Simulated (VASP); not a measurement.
HfTeSe:

```
Hf Te Se
1.0
     3.88401    0.00000    0.00000
    -1.94201    3.36365    0.00000
     0.00000    0.00000    6.76958
Hf Te Se
1 1 1
Cartesian
  0.0000 0.0000 6.6461
  1.9420 1.1212 1.6972
  0.0000 2.2424 5.1958
```

The cell comes from a database or a generator and needn't be the stable form of this composition.

```yaml
Program: VASP 6.6.1
Task: relaxation of cell and atoms
Functional: PBEsol
Potentials_or_basis: VASP PAW PBE potentials, release 64 (Hf_pv, Te, Se)
Cutoff: 600 eV
k_mesh: 8 × 8 × 4
Occupations: fermi-dirac, width 0.05 eV
Spin: no spin polarisation
```

At the start: pressure -2.0 GPa; volume 29.48 Å³/atom.

**Question.** How do energy, volume and symmetry change on relaxing?

**Answer.** Over 26 steps the energy falls by 17.6 meV/atom and the volume is 26.76 Å³/atom (-9.2 %); space group P3m1 (No. 156, to 0.05 Å).

The path:
```
step  energy change (eV)  largest force (eV/Å)  pressure (GPa)  volume (Å³)
   1              0.0000                0.1131           -2.02        88.44
   2             -0.0167                0.5471            1.82        83.77
   3             -0.0244                0.3721            0.36        85.39
   4             -0.0365                0.2124            0.11        84.90
   5             -0.0373                0.1810            0.05        84.75
   6             -0.0392                0.0487           -0.27        84.82
   7             -0.0393                0.0505           -0.36        84.84
   8             -0.0407                0.1305           -0.08        84.27
   9             -0.0411                0.2151            0.23        83.67
  10             -0.0420                0.2110            0.23        83.49
  11             -0.0445                0.1984            0.26        82.95
  12             -0.0486                0.1729            0.32        81.87
  13             -0.0518                0.1151            0.55        79.72
  14             -0.0512                0.1348           -0.64        80.51
  15             -0.0528                0.0205            0.01        80.06
  16             -0.0529                0.0068            0.03        80.07
  17             -0.0529                0.0115            0.04        80.07
  18             -0.0529                0.0206           -0.01        80.15
  19             -0.0529                0.0223           -0.01        80.17
  20             -0.0529                0.0255           -0.03        80.19
  21             -0.0529                0.0225           -0.03        80.22
  22             -0.0529                0.0133           -0.03        80.28
  23             -0.0529                0.0188           -0.02        80.42
  24             -0.0529                0.0126           -0.04        80.35
  25             -0.0529                0.0119           -0.05        80.33
  26             -0.0529                0.0043            0.02        80.28
```

Final structure:
```
Hf Te Se
1.0
     3.78056    0.00000    0.00000
    -1.89028    3.27406    0.00000
     0.00000    0.00000    6.48618
Hf Te Se
1 1 1
Direct
  0.00000 0.00000 0.98094
  0.66667 0.33333 0.26846
  0.33333 0.66667 0.75060
```

Caveat: the PAW data sets were made with another functional, which shifts forces and pressure a little; this functional lacks dispersion, which binds the layers, so the pressure and a relaxed spacing across them are unreliable.

Time and hardware: the PBEsol cell relaxation behind this (3 atoms in its input) took 12 min of wall time on one MPI rank of Intel Xeon Platinum 8259CL (Skylake/Cascade Lake). Command: `mpirun -np 1 vasp_std > vasp.out`. The host was shared, so the time is rough.
